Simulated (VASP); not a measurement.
# YAu (P4/mmm) in VASP: further runs

YAu is run at these levels: PBEsol; tasks: single point.

All numbers are computed with VASP 6.6.1; they aren't measurements. Logs are shortened: lines on timing, memory, paths and dates and some standing lists are left out, and cuts for length are marked.

## Step 1: The cell of the first run

The structure is tetragonal, space group P4/mmm (No. 123). The conventional cell has a = 3.757 Å, b = 3.757 Å, c = 3.194 Å, α = 90.00°, β = 90.00°, γ = 90.00°. Within 4.1 Å of Y (site symmetry 4/mmm) lie 8 Au at 3.10 Å and 6 Y at 3.19 to 3.76 Å. Au (site symmetry 4/mmm) has 8 Y at 3.10 Å and 6 Au at 3.19 to 3.76 Å within 4.1 Å.

## Step 2: Single point, PBEsol

Input file INCAR:

```
PREC     = Accurate       # precision mode
ENCUT    = 520            # plane-wave cutoff, eV
EDIFF    = 1E-6           # SCF threshold, eV
ISMEAR   = 0              # smearing method
SIGMA    = 0.15           # smearing width, eV
LREAL    = False          # projectors in reciprocal space
LASPH    = True           # aspherical terms in the spheres
NELM     = 80             # most SCF steps
ALGO     = Fast           # electronic algorithm
ISIF     = 2              # what is computed and relaxed
LWAVE    = False          # write WAVECAR
LCHARG   = False          # write CHGCAR
GGA      = PS             # functional
NBANDS   = 18             # bands
```

Input file KPOINTS:

```
regular mesh
0
Gamma
  16 16 16
```

Input file POSCAR:

```
YAu
1.0
    3.7571195362      0.0000000000      0.0000000000
    0.0000000000      3.7571195362      0.0000000000
    0.0000000000      0.0000000000      3.1935516058
Y Au
1 1
Direct
    0.5000000000      0.5000000000      0.5000000000
    0.0000000000      0.0000000000      0.0000000000
```

Potentials or basis: VASP PAW PBE potentials, release 64 (Y_sv, Au).

Command:

```bash
> cat potpaw_PBE.64/Y_sv/POTCAR potpaw_PBE.64/Au/POTCAR > POTCAR
> mpirun -np 1 vasp_std > vasp.out
```

OUTCAR:

```text
PREC = Accurate
   ENCUT = 520
   EDIFF = 1E-6
   ISMEAR = 0
   LREAL = False
   LASPH = True
   NELM = 80
   ISIF = 2
   GGA = PS

 ion  position               nearest neighbor table
   1  0.500  0.500  0.500-   2 3.10   2 3.10   2 3.10   2 3.10   2 3.10   2 3.10   2 3.10   2 3.10

   2  0.000  0.000  0.000-   1 3.10   1 3.10   1 3.10   1 3.10   1 3.10   1 3.10   1 3.10   1 3.10

  LATTYP: Found a simple tetragonal cell.
 ALAT       =     3.7571195362
 C/A-ratio  =     0.8500000000

  Lattice vectors:

 A1 = (   3.7571195362,   0.0000000000,   0.0000000000)
 A2 = (   0.0000000000,   3.7571195362,   0.0000000000)
 A3 = (   0.0000000000,   0.0000000000,   3.1935516058)

Analysis of symmetry for initial positions (statically):
=====================================================================
 Subroutine PRICEL returns:
 Original cell was already a primitive cell.

 Routine SETGRP: Setting up the symmetry group for a
 simple tetragonal supercell.

 Subroutine GETGRP returns: Found 16 space group operations
 (whereof 16 operations were pure point group operations)
 out of a pool of 16 trial point group operations.

The static configuration has the point symmetry D_4h.

Analysis of symmetry for dynamics (positions and initial velocities):
=====================================================================
 Subroutine PRICEL returns:
 Original cell was already a primitive cell.

 Routine SETGRP: Setting up the symmetry group for a
 simple tetragonal supercell.

 Subroutine GETGRP returns: Found 16 space group operations
 (whereof 16 operations were pure point group operations)
 out of a pool of 16 trial point group operations.

The dynamic configuration has the point symmetry D_4h.

 Subroutine INISYM returns: Found 16 space group operations
 (whereof 16 operations are pure point group operations),
 and found     1 'primitive' translations

----------------------------------------------------------------------------------------

                                     Primitive cell

  volume of cell :      45.0800

  direct lattice vectors                    reciprocal lattice vectors
     3.757119536  0.000000000  0.000000000     0.266161348  0.000000000  0.000000000
     0.000000000  3.757119536  0.000000000     0.000000000  0.266161348  0.000000000
     0.000000000  0.000000000  3.193551606     0.000000000  0.000000000  0.313130998

  length of vectors
[... 74 lines left out ...]
   ISTART =      0    job   : 0-new  1-cont  2-samecut
   ICHARG =      2    charge: 1-file 2-atom 10-const
   ISPIN  =      1    spin polarized calculation?
   LNONCOLLINEAR =      F non collinear calculations
   LSORBIT =      F    spin-orbit coupling
   LASPH  =      T    aspherical Exc in radial PAW
   ENCUT  =  520.0 eV  38.22 Ry    6.18 a.u.   6.99  6.99  5.94*2*pi/ulx,y,z
   NELM   =     80;   NELMIN=  2; NELMDL= -5     # of ELM steps
   EDIFF  = 0.1E-05   stopping-criterion for ELM
   LREAL  =      F    real-space projection
   EDIFFG = 0.1E-04   stopping-criterion for IOM
   NSW    =      0    number of steps for IOM
   IBRION =     -1    ionic relax: 0-MD 1-quasi-New 2-CG
   NFREE  =      0    steps in history (QN), initial steepest desc. (CG)
   ISIF   =      2    stress and relaxation
   ISYM   =      2    0-nonsym 1-usesym 2-fastsym
   POTIM  = 0.5000    time-step for ionic-motion
   TEBEG  =    0.0;   TEEND  =   0.0 temperature during run
   PSTRESS=    0.0 pullay stress
   NELECT =      22.0000    total number of electrons
   NUPDOWN=      -1.0000    fix difference up-down
   EMIN   =  10.00;   EMAX   =-10.00  energy-range for DOS
   EFERMI =   0.00;   METHOD = LEGACY
   ISMEAR =     0;   SIGMA  =   0.15  broadening in eV -4-tet -1-fermi 0-gaus
   EFERMI_NEDOS =   21; number of points for ismear=-14 and -15
   IALGO  =     68    algorithm
   IMIX   =      4    mixing-type and parameters
     AMIX     =   0.40;   BMIX     =  1.00
     AMIX_MAG =   1.60;   BMIX_MAG =  1.00
  volume/ion in A,a.u.               =      22.54       152.11
  Fermi-wavevector in a.u.,A,eV,Ry     =   1.288905  2.435678 22.603050  1.661277
  Thomas-Fermi vector in A             =   2.420831
   LORBIT       =      0    0 simple, 1 ext, 2 COOP (PROOUT), +10 PAW based schemes
   GGA     = PS    functional components
   LHFCALC =     F    Hartree Fock is set to
   AEXX    =    0.0000 exact exchange contribution
   IVDW    =     0    specifies the selected vdW correction
   LEPSILON=     F    determine dielectric tensor
   LRPA    =     F    only Hartree local field effects (RPA)
 non-spin polarized calculation
 RMM-DIIS sequential band-by-band and
 Gauss-broadening in eV      SIGMA  =   0.15
  energy-cutoff  :      520.00
  volume of cell :       45.08
 maximum number of plane-waves:      1236
 NGX is ok and might be reduce to    28
   NGX = 13   NGY = 13   NGZ = 11

 number of electron      22.0000004 magnetization

 Free energy of the ion-electron system (eV)
  ---------------------------------------------------
  ext. energy  EPLUGINS =         0.00000000
  ---------------------------------------------------
  free energy    TOTEN  =       -12.33247028 eV

  energy without entropy =      -12.31256435  energy(sigma->0) =      -12.32251732

 E-fermi :   6.1198     XC(G=0): -11.2139

 val. band max:        6.1195984457   @ k =   0.1875   0.0000   0.0000
 cond. band min:       6.1238201030   @ k =   0.1875   0.1250   0.3750
 fundamental gap:      0.0042216574
 Fermi energy:         6.1198120898

 k-point     1 :       0.0000    0.0000    0.0000
  band No.  band energies     occupation
      1     -36.7100      2.00000
      2     -16.6325      2.00000
      3     -16.6325      2.00000
      4     -16.3438      2.00000
      5      -1.4456      2.00000
      6       0.4643      2.00000
[... 481 lines left out ...]
      5       0.2740      2.00000
      6       1.0922      2.00000
[... 10 lines left out ...]
     17      14.9501      0.00000
     18      16.2763      0.00000

 [... further k-points ...]
[... 5 lines left out ...]
  --------------------------------------------------------------------------------------
  -------------------------------------------------------------------------------------
  Total       -1.3504344     -1.3504344      1.6102355      0.0000000      0.0000000      0.0000000
  in kB      -47.9954552    -47.9954552     57.2289821      0.0000000      0.0000000      0.0000000
  external PRESSURE =     -12.9206428 kB  Pullay stress =       0.0000000 kB

 VOLUME and BASIS-vectors are now :
 -----------------------------------------------------------------------------
  energy-cutoff  :      520.00
  volume of cell :       45.08
      direct lattice vectors                 reciprocal lattice vectors
     3.757119536  0.000000000  0.000000000     0.266161348  0.000000000  0.000000000
     0.000000000  3.757119536  0.000000000     0.000000000  0.266161348  0.000000000
     0.000000000  0.000000000  3.193551606     0.000000000  0.000000000  0.313130998

 POSITION                                       TOTAL-FORCE (eV/Angst)
 -----------------------------------------------------------------------------------
      1.87856      1.87856      1.59678         0.000000      0.000000      0.000000
      0.00000      0.00000      0.00000         0.000000      0.000000      0.000000
 -----------------------------------------------------------------------------------
    total drift:                               -0.000000      0.000000      0.000000

  FREE ENERGIE OF THE ION-ELECTRON SYSTEM (eV)
  ---------------------------------------------------
  free  energy   TOTEN  =       -12.3324702806 eV

  energy  without entropy=      -12.3125643531  energy(sigma->0) =      -12.32251732
```

stdout:

```text
POSCAR found type information on POSCAR Y Au
 POSCAR found :  2 types and       2 ions
 scaLAPACK will be used
 -----------------------------------------------------------------------------
|                                                                             |
|                                                                             |
|     You enforced a specific xc type in the INCAR file but a different       |
|     I HOPE YOU KNOW WHAT YOU ARE DOING!                                     |
|                                                                             |
 -----------------------------------------------------------------------------

 LDA part: xc-table for (Slater+PW92), standard interpolation
 POSCAR, INCAR and KPOINTS ok, starting setup
 FFT: planning ... GRIDC
 FFT: planning ... GRID_SOFT
 FFT: planning ... GRID
 WAVECAR not read
 entering main loop
WARNING in EDDRMM: call to ZHEGV failed, returncode =   6  3     10
WARNING in EDDRMM: call to ZHEGV failed, returncode =   8  4      5
WARNING in EDDRMM: call to ZHEGV failed, returncode =   8  4     17
WARNING in EDDRMM: call to ZHEGV failed, returncode =   6  3     15
WARNING in EDDRMM: call to ZHEGV failed, returncode =   8  4     11
WARNING in EDDRMM: call to ZHEGV failed, returncode =   6  3     14
WARNING in EDDRMM: call to ZHEGV failed, returncode =   6  3      7
WARNING in EDDRMM: call to ZHEGV failed, returncode =   6  3      5
```

Wall time 9.1 min (1 thread of Intel Xeon 8259CL, shared host); peak memory 0.47 GiB.

Results:

| Quantity | Value |
| --- | --- |
| Free energy | -12.3325 eV |
| Pressure | -1.3 GPa |
| Band gap on the k mesh | zero (bands 11 and 12 overlap by 2.77 eV) |

Stress tensor (GPa, compression positive):
```
-4.80  0.00  0.00
 0.00 -4.80  0.00
 0.00  0.00  5.72
```

Levels at points of the mesh, in eV from the Fermi level:
| k point | band 7 | band 8 | band 9 | band 10 | band 11 | band 12 | band 13 | band 14 | band 15 | band 16 |
| --- | --- | --- | --- | --- | --- | --- | --- | --- | --- | --- |
| (0.00, 0.00, 0.00) | -5.62 | -4.70 | -4.10 | -4.10 | 0.26 | 1.33 | 4.31 | 4.62 | 4.62 | 4.94 |
| (0.50, 0.00, 0.00) | -4.62 | -4.18 | -4.01 | -3.46 | -3.37 | -0.27 | 0.85 | 2.99 | 4.55 | 4.56 |
| (0.50, 0.50, 0.00) | -4.40 | -4.40 | -3.93 | -3.46 | -0.20 | -0.20 | 0.33 | 4.45 | 4.45 | 4.67 |
| (0.00, 0.00, 0.50) | -4.79 | -4.79 | -4.37 | -2.81 | -1.65 | 0.57 | 0.65 | 0.65 | 3.64 | 7.56 |
| (0.50, 0.00, 0.50) | -5.19 | -5.04 | -3.74 | -1.90 | 0.34 | 0.93 | 2.04 | 2.99 | 4.05 | 5.57 |
| (0.50, 0.50, 0.50) | -4.78 | -3.84 | -3.47 | -1.85 | -1.85 | -1.30 | 0.48 | 5.07 | 5.66 | 7.25 |

Caveat: the stress differs along the axes, from -5 to 6 GPa; the PAW data sets were made with another functional, which shifts forces and pressure a little; spin-orbit coupling is left out, which moves the levels of the heavy elements.

## Step 3: Single point, PBEsol

Input file INCAR:

```
SYSTEM = YAu
PREC = Accurate
ENCUT = 520
EDIFF = 1E-6
ISMEAR = 0
SIGMA = 0.15
LREAL = .False.
LASPH = .True.
NELM = 80
ALGO = Fast
ISIF = 2
LWAVE = .False.
LCHARG = .False.
GGA = PS
NBANDS = 18
```

Input file KPOINTS:

```
regular mesh
0
Gamma
  16 16 16
  0 0 0
```

Input file POSCAR:

```
YAu
1.0
    3.3491472268      0.0000000000      0.0000000000
    0.0000000000      3.3491472268      0.0000000000
    0.0000000000      0.0000000000      4.0189766721
Y Au
1 1
Direct
    0.5000000000      0.5000000000      0.5000000000
    0.0000000000      0.0000000000      0.0000000000
```

Potentials or basis: VASP PAW PBE potentials, release 64 (Y_sv, Au).

Command:

```bash
> cat potpaw_PBE.64/Y_sv/POTCAR potpaw_PBE.64/Au/POTCAR > POTCAR
> mpirun -np 1 vasp_std > vasp.out
```

Run time: 15 min. Hardware: 1 thread of Intel Xeon 8259CL, shared host; peak memory 0.49 GiB.

Results (log left out):

* Free energy: -12.3337 eV
* Pressure: -1.7 GPa
* Band gap on the k mesh: zero (bands 11 and 12 overlap by 2.40 eV)

Stress tensor (GPa, compression positive):
```
 1.11  0.00  0.00
 0.00  1.11  0.00
 0.00  0.00 -7.18
```

Levels at points of the mesh, in eV from the Fermi level:
| k point | band 9 | band 10 | band 11 | band 12 | band 13 | band 14 |
| --- | --- | --- | --- | --- | --- | --- |
| (0.00, 0.00, 0.00) | -4.44 | -3.97 | 0.33 | 0.99 | 3.36 | 4.53 |
| (0.50, 0.00, 0.00) | -4.22 | -3.05 | -2.25 | 0.02 | 0.14 | 2.08 |
| (0.50, 0.50, 0.00) | -3.31 | -1.82 | 0.88 | 0.88 | 2.71 | 3.34 |
| (0.00, 0.00, 0.50) | -3.92 | -3.85 | -3.73 | -0.39 | 2.34 | 2.34 |
| (0.50, 0.00, 0.50) | -4.15 | -2.57 | -0.19 | 0.34 | 0.76 | 3.56 |
| (0.50, 0.50, 0.50) | -3.31 | -2.08 | -1.48 | -1.48 | 0.48 | 4.51 |

Caveat: the stress differs along the axes, from -7 to 1 GPa; the PAW data sets were made with another functional, which shifts forces and pressure a little; spin-orbit coupling is left out, which moves the levels of the heavy elements.
